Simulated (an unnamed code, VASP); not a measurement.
# Cross-check of TlBiSe2 between VASP and the unnamed code, part 2 of 2

Aim: how closely do two programs agree when they are given the same cell, functional and k mesh? The cell is taken from a series of runs on this material, whose earlier steps may have relaxed, scaled, displaced or heated it; both programs get it as it stands.

VASP 6.6.1 and the unnamed code.

So far. Step 2 (VASP: single point, HSE06): The gap is read on the k-mesh alone, so it is an upper bound where the band edges lie off the mesh. The k-mesh is coarse for exact exchange; levels may shift by about 0.1 eV on a finer one. The PAW data sets were made with PBE, which is usual practice but a small mismatch for other functionals.

**3. The unnamed code: single point, HSE06**

Level of this step: the unnamed code beside VASP: Kohn-Sham DFT, plane waves, HSE06 (unnamed code).

The unnamed code runs on its PAW soft_1 files.

The same cell, functional and mesh now go to the unnamed code, which takes its cutoff from its data sets.

File input.yaml:

```yaml
crystal:
  lattice:
    - [2.1038350794, 1.2146497494, 7.2324948182]
    - [-2.1038350794, 1.2146497494, 7.2324948182]
    - [0.0, -2.4292994988, 7.2324948182]
  atoms:
    - { symbol: Tl, position: [0.5, 0.5, 0.5] }
    - { symbol: Bi, position: [0.0, 0.0, 0.0] }
    - { symbol: Se, position: [0.7421115537, 0.7421115537, 0.7421115537] }
    - { symbol: Se, position: [0.2578884463, 0.2578884463, 0.2578884463] }
kpoints:
  mp_grid: { grid: [4, 4, 4] }
  band_path:
    path:
      - [0.0, 0.0, 0.0]
      - [0.5, 0.5, 0.5]
      - [0.81562497, 0.18437503, 0.5]
      - [0.5, -0.18437503, 0.18437503]
      - [0.5, 0.0, 0.0]
      - [0.34218752, -0.34218752, 0.0]
      - [0.65781248, 0.0, 0.34218752]
      - [0.5, 0.0, 0.5]
      - [0.05, 0.0, 0.0]
    npoints: 1
hamiltonian:
  xc: hse06
  pseudopotentials: { kind: paw, paw: { folder: soft_1 } }
scf:
  occupations: { method: fixed }
  n_extra_bands: 5
output:
  eigenvalues: true
```

Started as:

```sh
$ dft run input.yaml --threads 3 --pin off --max-ram 92160MiB --backend cuda --events-out ev --progress --plain --runs-dir out --devices 1 --max-vram 13GiB
```

Numbers of over 12 decimals in the logs are rounded to 6 here.

What it wrote:

```text
basis.fft_grid_basis auto: the FFT boxes are laid along the combinations [[1, 0, -1], [0, 1, -1], [0, 0, 1]] of the cell's own vectors, 4.208, 4.208 and 7.630 Å long. The dense box has 30×30×54 points. Along the cell's own vectors, as sized, it would have 54×54×54, 3.24 times as many. Of the 12 symmetry operations that the crystal satisfies within crystal.symmetry.tolerance (time reversal apart; of a slab, those that [...]
scf.n_extra_bands = 5 over 30 filled bands (N_el = 60.0): the run solves 35 bands
GPUs: using 1 of 1 available (devices: 1).
Engine: dft, x86_64-unknown-linux-gnu
Pseudopotentials: kind: paw
Pseudopotential: Tl, paw, valence charge 13, recommended cutoff 420 eV (normal), soft_1/Tl.paw
Pseudopotential: Bi, paw, valence charge 15, recommended cutoff 420 eV (normal), soft_1/Bi.paw
Pseudopotential: Se, paw, valence charge 16, recommended cutoff 420 eV (normal), soft_1/Se.paw
Functional definition: HSE06
  parameter a = 0.25
  parameter omega = 0.11/bohr
  exchange = pbe_x - a*pbe_x_sr(omega) + a*exact_x_sr(omega)
  correlation = pbe_c
davidson cushion auto → on  (no smearing: the cushion is to keep the highest requested band from converging to the state above it; pin scf.eigensolver.cushion to override)
device memory: the entry about to start is reckoned to put 1.7 GiB on a device that reports 60.4 GiB free (of which the cap on the GPU budget leaves the run 13.0 GiB)
GPU FFT provider: cuFFT
GPU libraries: cuBLAS 13.8.2, cuFFT 12.4.0, cuSOLVER 12.3.4
Crystal: 4 atoms, lattice volume = 110.892 Å³
Basis set: ecut = 420 eV, 2149 PW (Γ), FFT grids on a1−a3, a2−a3, a3
Bands: 35, of which v1, the nominal top of the filled ones, is band 30 counted from 1 (29 counted from 0)
Symmetry: 12 space group operations
Space group: R-3m (ITA 166), of the structure as read, at distance tolerance 4.8e-5 Å
k-points: 13 of 64
Non-local potential: Tl, projectors of the file, l = 0: 2, l = 1: 2, l = 2: 2, l = 3: 1
Non-local potential: Bi, projectors of the file, l = 0: 2, l = 1: 2, l = 2: 2, l = 3: 1
Non-local potential: Se, projectors of the file, l = 0: 2, l = 1: 2, l = 2: 3, l = 3: 1
PAW form: soft (Blöchl's): semilocal exchange-correlation on the pseudo side does not see the compensation charge
PAW frozen core: Tl, regenerated for the run's functional, and the local potential with it (the file was generated under x = pbe(κ = 0.804, μ = 0.219515), c = pbe(β = 0.066725))
PAW frozen core: Bi, regenerated for the run's functional, and the local potential with it (the file was generated under x = pbe(κ = 0.804, μ = 0.219515), c = pbe(β = 0.066725))
PAW frozen core: Se, regenerated for the run's functional, and the local potential with it (the file was generated under x = pbe(κ = 0.804, μ = 0.219515), c = pbe(β = 0.066725))
PAW one-centre angular grid: Tl, 590 points (default); XC on 64 Gauss nodes
PAW one-centre angular grid: Bi, 590 points (default); XC on 64 Gauss nodes
PAW one-centre angular grid: Se, 590 points (default); XC on 64 Gauss nodes
Initial density: superposition of atomic densities (chi_scale 0.1, normalization cell, long waves kept (reshape's long-wave potential 0.21 eV rms))
Initial wavefunctions: pseudopotential atomic-orbital guess
GPU buffer pool allocated for 48600 grid points (all kernels)
GPU transforms: local potential and band sums: pruned to the plane-wave sphere, on 30×30×54
Functional: x = pbe(κ = 0.804, μ = 0.219515), c = pbe(β = 0.066725), warm-up for x = pbe(κ = 0.804, μ = 0.219515) + 0.25 (exact − pbe) at short range (hse, ω = 0.207870 Å⁻¹), c = pbe(β = 0.066725); HSE06 as pw.x's `hse` composes it (authors' and Libxc's form: `xc: wpbeh`)
SCF iter   1: F=—  HF=-34786.704273 eV  |F-HF|=—  |Δ(HF+E_count)|=         —  Δρ=3.67e-2  dr2=5.53e0  ethr=1.00e-1  ⟨swp⟩=4.5  Hψ=1224  notcnv=0
preconditioner: auto → none  [insulator: Δε(μ)=0.020 eV  Ē_g=11.374 eV  n_scr=28 (ndim 8)  ℏωp=19.3 eV  f_vac=0.004]
SCF iter   2: F=—  HF=-34786.681273 eV  |F-HF|=—  |Δ(HF+E_count)|=   2.30e-2  Δρ=2.54e-2  dr2=5.67e0  ethr=9.22e-3  ⟨swp⟩=5.7  Hψ=1327  notcnv=0  defer=7
iter 3 solved again at ethr=2.81e-4 eV; its pass at ethr=9.22e-3 eV (dr2=1.69e-1 eV) is discarded
SCF iter   3: F=—  HF=-34785.438622 eV  |F-HF|=—  |Δ(HF+E_count)|=    1.24e0  Δρ=1.05e-2  dr2=1.73e-1  ethr=2.81e-4  ⟨swp⟩=3.5  Hψ=2182  notcnv=0
SCF iter   4: F=—  HF=-34785.405002 eV  |F-HF|=—  |Δ(HF+E_count)|=   3.36e-2  Δρ=4.63e-3  dr2=1.84e-2  ethr=2.81e-4  ⟨swp⟩=3.2  Hψ=1117  notcnv=0
SCF iter   5: F=—  HF=-34785.403432 eV  |F-HF|=—  |Δ(HF+E_count)|=   1.57e-3  Δρ=9.76e-4  dr2=9.77e-4  ethr=3.06e-5  ⟨swp⟩=3.2  Hψ=1131  notcnv=0
SCF iter   6: F=—  HF=-34785.403740 eV  |F-HF|=—  |Δ(HF+E_count)|=   3.08e-4  Δρ=1.93e-4  dr2=3.56e-5  ethr=1.63e-6  ⟨swp⟩=4.0  Hψ=1392  notcnv=0
SCF iter   7: F=—  HF=-34785.403776 eV  |F-HF|=—  |Δ(HF+E_count)|=   3.67e-5  Δρ=4.61e-5  dr2=3.07e-6  ethr=5.94e-8  ⟨swp⟩=4.2  Hψ=1307  notcnv=0
SCF iter   8: F=-34785.403778 eV  HF=-34785.403778 eV  |F-HF|=7.44e-8  |Δ(HF+E_count)|=   1.11e-6  Δρ=1.11e-5  dr2=2.36e-7  ethr=5.11e-9  ⟨swp⟩=3.9  Hψ=1314  notcnv=0
SCF 1 stopped early in 8 iterations: F = -34785.403778 eV  dr2 = 2.36e-7
  greatest PAW one-centre occupation: 1.000 electrons in one spin orbital (limit 2), on the Se atom at site 3 (counted from 0), in its partial waves of l = 2
device memory: the entry about to start is reckoned to put 2.3 GiB on a device that reports 60.0 GiB free (of which the cap on the GPU budget leaves the run 13.0 GiB)
GPU FFT provider: cuFFT
GPU libraries: cuBLAS 13.8.2, cuFFT 12.4.0, cuSOLVER 12.3.4
Initial density: handed on by an earlier stage of this run
Initial wavefunctions: those handed on with the density
GPU buffer pool allocated for 48600 grid points (all kernels)
GPU transforms: local potential and band sums: pruned to the plane-wave sphere, on 30×30×54
Functional: x = pbe(κ = 0.804, μ = 0.219515) + 0.25 (exact − pbe) at short range (hse, ω = 0.207870 Å⁻¹), c = pbe(β = 0.066725); HSE06 as pw.x's `hse` composes it (authors' and Libxc's form: `xc: wpbeh`)
Exchange kernel: α = 0.2500, screened, ω = 0.2079 Å⁻¹, Wigner–Seitz truncation, v(0) = 1039.4322 eV·Å³, q-mesh 4×4×4, nearest image of the exchange supercell L = 16.83 Å, pair-density grid 25×25×50, without the augmentation charges, whose exchange is taken in its separable form by FFT convolution over the k-point mesh (the finest that the files' search goes to), smooth part of the exact exchange by density-matrix convolution in up to 3.99 GiB of GPU memory as planned if the GPU has room (build and FFT work areas not counted)
Frozen-core exchange: fock
SCF iter   1: F=—  HF=-34795.263135 eV  |F-HF|=—  |Δ(HF+E_count)|=         —  Δρ=5.23e-3  dr2=3.98e-2  ethr=3.94e-9  ⟨swp⟩=10.3  Hψ=3283  notcnv=0
preconditioner: auto → none  [insulator: Δε(μ)=0.070 eV  Ē_g=12.046 eV  n_scr=28 (ndim 8)  ℏωp=19.3 eV  f_vac=0.023]
SCF iter   2: F=—  HF=-34795.242332 eV  |F-HF|=—  |Δ(HF+E_count)|=   2.08e-2  Δρ=1.98e-3  dr2=3.80e-3  ethr=3.94e-9  ⟨swp⟩=8.3  Hψ=2639  notcnv=0
SCF iter   3: F=—  HF=-34795.257097 eV  |F-HF|=—  |Δ(HF+E_count)|=   1.48e-2  Δρ=1.09e-3  dr2=1.11e-3  ethr=3.94e-9  ⟨swp⟩=8.0  Hψ=2365  notcnv=0
SCF iter   4: F=—  HF=-34795.256758 eV  |F-HF|=—  |Δ(HF+E_count)|=   3.39e-4  Δρ=2.76e-4  dr2=9.76e-5  ethr=3.94e-9  ⟨swp⟩=6.2  Hψ=2032  notcnv=0
SCF iter   5: F=—  HF=-34795.257069 eV  |F-HF|=—  |Δ(HF+E_count)|=   3.11e-4  Δρ=1.55e-4  dr2=4.93e-5  ethr=3.94e-9  ⟨swp⟩=5.1  Hψ=1851  notcnv=0
SCF iter   6: F=-34795.257054 eV  HF=-34795.257055 eV  |F-HF|=3.56e-7  |Δ(HF+E_count)|=   1.43e-5  Δρ=1.49e-5  dr2=6.10e-6  ethr=3.94e-9  ⟨swp⟩=4.1  Hψ=1451  notcnv=0
SCF 2 stopped early in 6 iterations: F = -34795.257054 eV  dr2 = 6.10e-6
hybrid outer 1: dexx = +1.710e-2 eV, tail = 1.05e-4 eV
GPU FFT provider: cuFFT
GPU libraries: cuBLAS 13.8.2, cuFFT 12.4.0, cuSOLVER 12.3.4
GPU buffer pool allocated for 48600 grid points (all kernels)
GPU transforms: local potential and band sums: pruned to the plane-wave sphere, on 30×30×54
Exchange kernel: α = 0.2500, screened, ω = 0.2079 Å⁻¹, Wigner–Seitz truncation, v(0) = 1039.4322 eV·Å³, q-mesh 4×4×4, nearest image of the exchange supercell L = 16.83 Å, pair-density grid 25×25×50, without the augmentation charges, whose exchange is taken in its separable form by FFT convolution over the k-point mesh (the finest that the files' search goes to), smooth part of the exact exchange by density-matrix convolution in up to 3.99 GiB of GPU memory as planned if the GPU has room (build and FFT work areas not counted)
Frozen-core exchange: fock
SCF iter   1: F=—  HF=-34795.257013 eV  |F-HF|=—  |Δ(HF+E_count)|=         —  Δρ=4.95e-5  dr2=2.20e-6  ethr=8.71e-7  ⟨swp⟩=2.5  Hψ=1010  notcnv=0
preconditioner: auto → none  [insulator: Δε(μ)=0.117 eV  Ē_g=11.985 eV  n_scr=28 (ndim 8)  ℏωp=19.3 eV  f_vac=0.026]
SCF iter   2: F=—  HF=-34795.257014 eV  |F-HF|=—  |Δ(HF+E_count)|=   1.09e-6  Δρ=2.28e-5  dr2=5.54e-7  ethr=3.41e-9  ⟨swp⟩=4.1  Hψ=1747  notcnv=0
iter 3 solved again at ethr=3.26e-11 eV; its pass at ethr=6.64e-10 eV (dr2=1.95e-8 eV) is discarded
SCF iter   3: F=—  HF=-34795.257014 eV  |F-HF|=—  |Δ(HF+E_count)|=   1.16e-7  Δρ=5.82e-6  dr2=1.45e-7  ethr=3.26e-11  ⟨swp⟩=3.2  Hψ=2294  notcnv=0
SCF iter   4: F=-34795.257014 eV  HF=-34795.257014 eV  |F-HF|=2.01e-8  |Δ(HF+E_count)|=   6.57e-7  Δρ=5.23e-6  dr2=2.93e-8  ethr=3.26e-11  ⟨swp⟩=5.5  Hψ=1885  notcnv=0  defer=5
SCF 3 converged in 4 iterations: F = -34795.257014 eV  dr2 = 2.93e-8
hybrid outer 2: dexx = +7.913e-7 eV, tail = 8.90e-8 eV, Δε = 3.96e-3 eV (about 2.06e-4 eV left of the loop's levels)
the search or the solves at the SCF's close seem to have found levels that the self-consistency loop had missed (the run counts 1). By its estimate they hold under 1e-12 electrons; where the run keeps them, the occupations were computed again with them
device memory: the entry about to start is reckoned to put 0.7 GiB on a device that reports 69.4 GiB free (of which the cap on the GPU budget leaves the run 13.0 GiB)
NSCF: frozen V_eff on 9 k-points
hybrid SCF converged: 2 outer / 10 inner (+8 warm-up), last move |dexx| = 7.91e-7 eV, tail = 8.90e-8 eV
Stability not checked: this state was not tested for a lower state beside it, because the functional holds exact exchange (a hybrid, or Hartree-Fock), whose exchange loop this test does not read (fock_operator; see scf.lower_state_search)
Free energy (F): -34795.257014 eV
Frozen-core exchange: fock
Harris-Foulkes:  -34795.257014 eV  (|F-HF|=2.01e-8)
Internal energy: -34795.257014 eV  (E = F + TS)
E sigma→0 (E₀):  -34795.257014 eV
Fermi energy:    9.376144 eV
--- Per-component energies (eV) ---
  E_band       = -986.244772
  E_kinetic    = 738.672320
  E_local      = -7513.815230  (includes V_loc(G=0)·N_el)
  E_nonlocal   = 12.480463
  E_hartree    = 3632.511833
  E_xc         = -410.450482
  E_vxc        = -351.469208  (∫ρ·V_xc dr)
  E_exx        = -199.360480  (= α·E_x^exact, valence–valence)
  E_paw        = -25013.294428  (= ΣΔE_a)
  E_vpaw       = -738.422960  (= ΣTr[D̂ρ^β])
  E_aug_tail   = -0.000578  (compensation charges beyond the density's cutoff)
  E_ewald      = -6040.513544
  E_core_change = -1.486889  (= ΣΔE_core)
  E_smearing   = -0.000000  (= −TS)
  E_closure    = 0.000000  (closes the sum)
  Σ components = -34795.257014   (vs F -34795.257014, Δ=0.00e0)
--- Band table (eV; the first three rows and the last of 13) ---
  k-point 0: bands = [... 26 lower, 6.5340, 7.2472, 7.2472, 9.3761, 9.4937, 10.9455, 10.9455, 15.1286, ... 1 higher]
  k-point 1: bands = [... 26 lower, 6.3143, 6.9485, 7.4603, 8.1272, 11.3517, 11.5804, 12.0608, 14.0390, ... 1 higher]
  k-point 2: bands = [... 26 lower, 5.5498, 6.5653, 6.6385, 6.6555, 12.0357, 12.6926, 12.9109, 13.9543, ... 1 higher]
  k-point 12: bands = [... 26 lower, 7.0948, 7.0948, 7.2774, 8.3555, 10.9530, 11.3486, 11.3486, 13.0779, ... 1 higher]
```

The job ended after 29 s (1 × NVIDIA H100 80GB HBM3 (shared by up to 6 runs) with 3 threads of AMD EPYC 7R13 (Zen 3), shared host; peak memory 1.6 GiB).

Reading the cycles: dr2 is the Hartree energy of the density residual (eV), the measure of convergence; HF is the Harris–Foulkes estimate of the energy, which meets the free energy F at convergence.

**4. Side by side**

Known differences besides the potentials themselves: exact exchange at q = 0 is treated differently, which shows on coarse meshes; VASP keeps PBE cores, the unnamed code makes them for the functional; fixed occupations in the unnamed code, narrow Gaussian smearing in VASP; the data sets hold 60 valence electrons in the unnamed code (on its PAW soft_1 files) and 40 in VASP; the cutoff is 420 eV in the unnamed code and 400 eV in VASP; VASP takes a coarser grid for exact exchange (PRECFOCK = Fast). Total energies have different zeros and are not compared.

Both answers:

```
              quantity  unnamed  VASP  difference
gap on the k mesh (eV)   0.118  0.129      -0.011
```

A gap on the mesh is an upper bound, since the band edges may lie between its points; neither run holds spin-orbit coupling, which can move the band edges of a compound of Bi.

**5. Results**

| Item | Value |
| --- | --- |
| difference in gap on the k mesh (single point, HSE06) | -0.011 eV |

What this shows: The difference in gap on the k mesh is -0.011 eV (single point, HSE06), within the 0.08 eV picked in this series as the mark of a large difference. The data sets hold unlike numbers of valence electrons (60 in the unnamed code and 40 in VASP), so part of the differences may come from the potentials. How closely two codes agree says nothing of how well the functional describes the real material.

[Lines on the potential files, build, host, timing and source positions are cut from VASP's logs without a mark.]

[Logs are printed without paths, hosts, clocks, repeated set-up lines and the standing remarks that a program may print on its own settings, such as how far it seeks lower states.]

[Hosts, paths, dates, database ids (printed as entryN), source tags and the programs' standing remarks are cut or masked in the printed files.]

[VASP runs that did not converge can be left out without a line of their own.]
